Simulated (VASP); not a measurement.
Here is a VASP 6.6.1 calculation.

run.py

```python
from ase import Atoms
from ase.calculators.vasp import Vasp
from ase.dft.bandgap import bandgap

atoms = Atoms(
    ['Ga', 'Ga', 'Ir', 'Ir'],
    cell=[[-3.004, 0.0, -3.004], [0.0, -3.004, -3.004], [-3.004, -3.004, 0.0]],
    scaled_positions=[[0.49422775, 0.50273819, 0.49449779], [0.00245408, 0.99924553, 0.0083582], [0.25375585, 0.24969253, 0.24608492], [0.74956232, 0.74832375, 0.75105909]],
    pbc=True,
)
calc = Vasp(
    directory='calc',
    xc='r2scan',
    pp='PBE',
    setups='minimal',
    prec='Accurate',
    encut=500,
    ediff=1e-07,
    ismear=0,
    sigma=0.05,
    lreal=False,
    lasph=True,
    nelm=60,
    algo='Normal',
    isif=2,
    lwave=False,
    lcharg=True,
    lnoncollinear=True,
    lorbit=11,
    lsorbit=True,
    gga_compat=False,
    lmaxmix=4,
    lmixtau=True,
    lvhar=True,
    kpts=[5, 5, 5],
    gamma=True,
)
atoms.calc = calc

print('energy (eV):', atoms.get_potential_energy())
print('free energy (eV):', atoms.get_potential_energy(force_consistent=True))
print('forces (eV/A):')
print(atoms.get_forces())
print('stress (eV/A^3, Voigt):', atoms.get_stress())
print('Fermi level (eV):', calc.get_fermi_level())
gap, top, bottom = bandgap(calc)
print('band gap (eV):', gap, 'from (spin, k, band)', top, 'to', bottom)
```

Potentials or basis: VASP PAW PBE potentials, release 64 (Ga, Ir).

Command:

```sh
$ python run.py
```

Problem. Estimate the largest force.

Solution. 0.473 eV/Å.

Problem. What does it give for the pressure?

Solution. 5.9 GPa.

Forces on the atoms (eV/Å):
```
Ga  -0.408 -0.116 -0.102
Ga   0.388  0.262  0.070
Ir  -0.009 -0.152  0.131
Ir   0.030  0.007 -0.099
```

Caveat: the k mesh is coarse (spacing up to 0.36 Å⁻¹), so the values aren't converged; the PAW data sets were made with another functional, which shifts forces and pressure a little.

Time and hardware: the r2SCAN single point with spin-orbit coupling behind this (4 atoms in its input) took 19 min on one MPI rank of Intel Xeon 6975P-C (Granite Rapids). The host was shared with other jobs, which can slow a run.
